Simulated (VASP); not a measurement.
# NaSiO3 (Pm-3m) in VASP: notebook

NaSiO3 is run at these levels: PBEsol; tasks: single point.

Everything below comes from runs of VASP 6.6.1. Logs are shortened: lines on timing, memory, paths and dates and some standing lists are left out, and cuts for length are marked.

## 1. The cell of the first run

The structure is cubic, space group Pm-3m (No. 221). Conventional cell: a = 3.501 Å, b = 3.501 Å, c = 3.501 Å, α = 90.00°, β = 90.00°, γ = 90.00°. Within 3.3 Å of Na (site symmetry m-3m) lie 12 O at 2.48 Å and 8 Si at 3.03 Å. Within 2.3 Å of Si (site symmetry m-3m) lie 6 O at 1.75 Å. O (site symmetry 4/mmm) has 2 Si at 1.75 Å within 2.3 Å.

## 2. Single point, PBEsol

File INCAR:

```
SYSTEM = NaSiO3
PREC     = Accurate       ! precision mode
ENCUT    = 520            ! plane-wave cutoff, eV
EDIFF    = 1E-7           ! SCF threshold, eV
ISMEAR   = -1             ! smearing method
SIGMA    = 0.1            ! smearing width, eV
LREAL    = .FALSE.        ! projectors in reciprocal space
LASPH    = .TRUE.         ! aspherical terms in the spheres
NELM     = 100            ! most SCF steps
ALGO     = Normal         ! electronic algorithm
ISIF     = 2              ! what is computed and relaxed
LWAVE    = .FALSE.        ! write WAVECAR
LCHARG   = .FALSE.        ! write CHGCAR
GGA      = PS             ! functional
NBANDS   = 22             ! bands
```

File KPOINTS:

```
Automatic mesh
0
G
  7 7 7
  0 0 0
```

File POSCAR:

```
NaSiO3
1.0
    3.5008791506      0.0000000000      0.0000000000
    0.0000000000      3.5008791506      0.0000000000
    0.0000000000      0.0000000000      3.5008791506
Na Si O
1 1 3
Direct
    0.0000000000      0.0000000000      0.0000000000
    0.5000000000      0.5000000000      0.5000000000
    0.5000000000      0.5000000000      0.0000000000
    0.5000000000      0.0000000000      0.5000000000
    0.0000000000      0.5000000000      0.5000000000
```

Potentials or basis: VASP PAW PBE potentials, release 64 (Na_pv, Si, O).

On the command line:

```console
$ cat potpaw_PBE.64/Na_pv/POTCAR potpaw_PBE.64/Si/POTCAR potpaw_PBE.64/O/POTCAR > POTCAR
$ mpirun -np 1 vasp_std > vasp.out
```

OUTCAR:

```text
SYSTEM = NaSiO3
   PREC = Accurate
   ENCUT = 520
   EDIFF = 1E-7
   ISMEAR = -1
   LREAL = .FALSE.
   LASPH = .TRUE.
   NELM = 100
   ISIF = 2
   GGA = PS

 ion  position               nearest neighbor table
   1  0.000  0.000  0.000-
   2  0.500  0.500  0.500-   3 1.75   4 1.75   5 1.75   3 1.75   4 1.75   5 1.75
   3  0.500  0.500  0.000-   2 1.75   2 1.75
   4  0.500  0.000  0.500-   2 1.75   2 1.75
   5  0.000  0.500  0.500-   2 1.75   2 1.75

  LATTYP: Found a simple cubic cell.
 ALAT       =     3.5008791506

  Lattice vectors:

 A1 = (   3.5008791506,   0.0000000000,   0.0000000000)
 A2 = (   0.0000000000,   3.5008791506,   0.0000000000)
 A3 = (   0.0000000000,   0.0000000000,   3.5008791506)

Analysis of symmetry for initial positions (statically):
=====================================================================
 Subroutine PRICEL returns:
 Original cell was already a primitive cell.

 Routine SETGRP: Setting up the symmetry group for a
 simple cubic supercell.

 Subroutine GETGRP returns: Found 48 space group operations
 (whereof 48 operations were pure point group operations)
 out of a pool of 48 trial point group operations.

The static configuration has the point symmetry O_h .

Analysis of symmetry for dynamics (positions and initial velocities):
=====================================================================
 Subroutine PRICEL returns:
 Original cell was already a primitive cell.

 Routine SETGRP: Setting up the symmetry group for a
 simple cubic supercell.

 Subroutine GETGRP returns: Found 48 space group operations
 (whereof 48 operations were pure point group operations)
 out of a pool of 48 trial point group operations.

The dynamic configuration has the point symmetry O_h .

 Subroutine INISYM returns: Found 48 space group operations
 (whereof 48 operations are pure point group operations),
 and found     1 'primitive' translations

----------------------------------------------------------------------------------------

                                     Primitive cell

  volume of cell :      42.9073

  direct lattice vectors                    reciprocal lattice vectors
     3.500879151  0.000000000  0.000000000     0.285642536  0.000000000  0.000000000
     0.000000000  3.500879151  0.000000000     0.000000000  0.285642536  0.000000000
     0.000000000  0.000000000  3.500879151     0.000000000  0.000000000  0.285642536

  length of vectors
     3.500879151  3.500879151  3.500879151     0.285642536  0.285642536  0.285642536

  position of ions in fractional coordinates (direct lattice)
     0.000000000  0.000000000  0.000000000
     0.500000000  0.500000000  0.500000000
     0.500000000  0.500000000  0.000000000
     0.500000000  0.000000000  0.500000000
     0.000000000  0.500000000  0.500000000

  ion indices of the primitive-cell ions
   primitive index   ion index
                 1           1
                 2           2
                 3           3
                 4           4
                 5           5

----------------------------------------------------------------------------------------

 KPOINTS: Automatic mesh

Automatic generation of k-mesh.
 Grid dimensions read from file:
 generate k-points for:    7    7    7

 Generating k-lattice:

  Cartesian coordinates                     Fractional coordinates (reciprocal lattice)
     0.040806077  0.000000000  0.000000000     0.142857143  0.000000000  0.000000000
     0.000000000  0.040806077  0.000000000     0.000000000  0.142857143  0.000000000
     0.000000000  0.000000000  0.040806077     0.000000000  0.000000000  0.142857143

  Length of vectors
     0.040806077  0.040806077  0.040806077

  Shift w.r.t. Gamma in fractional coordinates (k-lattice)
     0.000000000  0.000000000  0.000000000

 Subroutine IBZKPT returns following result:
 ===========================================

 Found     20 irreducible k-points:

 Following reciprocal coordinates:
            Coordinates               Weight
  0.000000  0.000000  0.000000      1.000000
  0.142857  0.000000  0.000000      6.000000
  0.285714  0.000000  0.000000      6.000000
  0.428571  0.000000  0.000000      6.000000
  0.142857  0.142857  0.000000     12.000000
  0.285714  0.142857  0.000000     24.000000
[... 12 lines left out ...]
  0.428571  0.428571  0.285714     24.000000
  0.428571  0.428571  0.428571      8.000000
   k-points           NKPTS =     20   k-points in BZ     NKDIM =     20   number of bands    NBANDS=     22
   number of dos      NEDOS =    301   number of ions     NIONS =      5
   total plane-waves  NPLWV =  21952
   dimension x,y,z NGX =    28 NGY =   28 NGZ =   28
   dimension x,y,z NGXF=    56 NGYF=   56 NGZF=   56
   ions per type =               1   1   3
   NGX,Y,Z   is equivalent  to a cutoff of  13.30, 13.30, 13.30 a.u.
   NGXF,Y,Z  is equivalent  to a cutoff of  26.59, 26.59, 26.59 a.u.
 SYSTEM =  NaSiO3
   PREC   = accura    normal or accurate (medium, high low for compatibility)
   ISTART =      0    job   : 0-new  1-cont  2-samecut
   ICHARG =      2    charge: 1-file 2-atom 10-const
   ISPIN  =      1    spin polarized calculation?
   LNONCOLLINEAR =      F non collinear calculations
   LSORBIT =      F    spin-orbit coupling
   LASPH  =      T    aspherical Exc in radial PAW
   ENCUT  =  520.0 eV  38.22 Ry    6.18 a.u.   6.51  6.51  6.51*2*pi/ulx,y,z
   NELM   =    100;   NELMIN=  2; NELMDL= -5     # of ELM steps
   EDIFF  = 0.1E-06   stopping-criterion for ELM
   LREAL  =      F    real-space projection
   EDIFFG = 0.1E-05   stopping-criterion for IOM
   NSW    =      0    number of steps for IOM
   IBRION =     -1    ionic relax: 0-MD 1-quasi-New 2-CG
   NFREE  =      0    steps in history (QN), initial steepest desc. (CG)
   ISIF   =      2    stress and relaxation
   ISYM   =      2    0-nonsym 1-usesym 2-fastsym
   POTIM  = 0.5000    time-step for ionic-motion
   TEBEG  =    0.0;   TEEND  =   0.0 temperature during run
   PSTRESS=    0.0 pullay stress
   NELECT =      29.0000    total number of electrons
   NUPDOWN=      -1.0000    fix difference up-down
   EMIN   =  10.00;   EMAX   =-10.00  energy-range for DOS
   EFERMI =   0.00;   METHOD = LEGACY
   ISMEAR =    -1;   SIGMA  =   0.10  broadening in eV -4-tet -1-fermi 0-gaus
   EFERMI_NEDOS =   21; number of points for ismear=-14 and -15
   IALGO  =     38    algorithm
   IMIX   =      4    mixing-type and parameters
     AMIX     =   0.40;   BMIX     =  1.00
     AMIX_MAG =   1.60;   BMIX_MAG =  1.00
  volume/ion in A,a.u.               =       8.58        57.91
  Fermi-wavevector in a.u.,A,eV,Ry     =   1.436692  2.714954 28.083571  2.064084
  Thomas-Fermi vector in A             =   2.555852
   LORBIT       =      0    0 simple, 1 ext, 2 COOP (PROOUT), +10 PAW based schemes
   GGA     = PS    functional components
   LHFCALC =     F    Hartree Fock is set to
   AEXX    =    0.0000 exact exchange contribution
   IVDW    =     0    specifies the selected vdW correction
   LEPSILON=     F    determine dielectric tensor
   LRPA    =     F    only Hartree local field effects (RPA)
 non-spin polarized calculation
  energy-cutoff  :      520.00
  volume of cell :       42.91
 maximum number of plane-waves:      1189
 NGX is ok and might be reduce to    28
   NGX = 13   NGY = 13   NGZ = 13

 number of electron      28.9999985 magnetization

 Free energy of the ion-electron system (eV)
  ---------------------------------------------------
  ext. energy  EPLUGINS =         0.00000000
  ---------------------------------------------------
  free energy    TOTEN  =       -33.02960876 eV

  energy without entropy =      -32.94817958  energy(sigma->0) =      -32.98889417

 E-fermi :   4.7921     XC(G=0): -11.7795

 val. band max:        4.7854850503   @ k =   0.4286   0.2857   0.0000
 cond. band min:       4.8059107995   @ k =   0.4286   0.2857   0.1429
 fundamental gap:      0.0204257492
 Fermi energy:         4.7920662297

 k-point     1 :       0.0000    0.0000    0.0000
  band No.  band energies     occupation
      1     -15.9820      2.00000
      2     -15.9820      2.00000
      3     -15.9820      2.00000
      4     -15.7402      2.00000
      5     -11.7334      2.00000
      6     -11.7334      2.00000
[... 14 lines left out ...]
     21      17.7787      0.00000
     22      17.7787      0.00000

 k-point     2 :       0.1429    0.0000    0.0000
  band No.  band energies     occupation
      1     -16.1170      2.00000
      2     -15.9799      2.00000
      3     -15.9799      2.00000
      4     -15.4839      2.00000
      5     -11.9416      2.00000
      6     -11.7209      2.00000
[... 14 lines left out ...]
     21      17.7672      0.00000
     22      18.2195      0.00000

 k-point     3 :       0.2857    0.0000    0.0000
  band No.  band energies     occupation
      1     -16.2467      2.00000
      2     -15.9753      2.00000
      3     -15.9753      2.00000
      4     -15.0067      2.00000
      5     -12.4796      2.00000
      6     -11.6929      2.00000
[... 14 lines left out ...]
     21      18.6791      0.00000
     22      19.2962      0.00000
[... 376 lines left out ...]
 k-point    19 :       0.4286    0.4286    0.2857
  band No.  band energies     occupation
      1     -16.0687      2.00000
      2     -16.0538      2.00000
      3     -16.0037      2.00000
      4     -13.4107      2.00000
      5     -12.9009      2.00000
      6     -12.8000      2.00000
[... 14 lines left out ...]
     21      19.8882      0.00000
     22      20.2938      0.00000

 k-point    20 :       0.4286    0.4286    0.4286
  band No.  band energies     occupation
      1     -16.0383      2.00000
      2     -16.0262      2.00000
      3     -16.0262      2.00000
      4     -13.1442      2.00000
      5     -12.9044      2.00000
      6     -12.9044      2.00000
[... 14 lines left out ...]
     21      20.5033      0.00000
     22      20.5956      0.00000

------------------------ aborting loop because EDIFF is reached ----------------------------------------

  FORCE on cell =-STRESS in cart. coord.  units (eV):
  Direction    XX          YY          ZZ          XY          YZ          ZX
  --------------------------------------------------------------------------------------
  -------------------------------------------------------------------------------------
  Total        1.6617560      1.6617560      1.6617560      0.0000000     -0.0000000     -0.0000000
  in kB       62.0506724     62.0506724     62.0506724      0.0000000     -0.0000000     -0.0000000
  external PRESSURE =      62.0506724 kB  Pullay stress =       0.0000000 kB

 VOLUME and BASIS-vectors are now :
 -----------------------------------------------------------------------------
  energy-cutoff  :      520.00
  volume of cell :       42.91
      direct lattice vectors                 reciprocal lattice vectors
     3.500879151  0.000000000  0.000000000     0.285642536  0.000000000  0.000000000
     0.000000000  3.500879151  0.000000000     0.000000000  0.285642536  0.000000000
     0.000000000  0.000000000  3.500879151     0.000000000  0.000000000  0.285642536

 POSITION                                       TOTAL-FORCE (eV/Angst)
 -----------------------------------------------------------------------------------
      0.00000      0.00000      0.00000         0.000000      0.000000      0.000000
      1.75044      1.75044      1.75044         0.000000      0.000000      0.000000
      1.75044      1.75044      0.00000         0.000000      0.000000      0.000000
      1.75044      0.00000      1.75044         0.000000      0.000000      0.000000
      0.00000      1.75044      1.75044         0.000000      0.000000      0.000000
 -----------------------------------------------------------------------------------
    total drift:                                0.000000      0.000000      0.000000

  FREE ENERGIE OF THE ION-ELECTRON SYSTEM (eV)
  ---------------------------------------------------
  free  energy   TOTEN  =       -33.0296087629 eV

  energy  without entropy=      -32.9481795836  energy(sigma->0) =      -32.98889417
```

It took 19 s on 1 thread of Intel Xeon 8259CL, shared host; peak memory 0.15 GiB.

Results:

```
Free energy : -33.0296 eV
Pressure    : 6.2 GPa
```

Levels at points of the mesh, in eV from the Fermi level:
```tsv
k point	band 13	band 14	band 15	band 16	band 17	band 18
(0.00, 0.00, 0.00)	-0.70	-0.70	-0.70	5.49	7.63	12.41
```

Caveat: the PAW data sets were made with another functional, which shifts forces and pressure a little; an odd number of electrons without spin polarisation forces a metal; a magnetic or distorted state may lie lower.

[end of part 1 of 2]
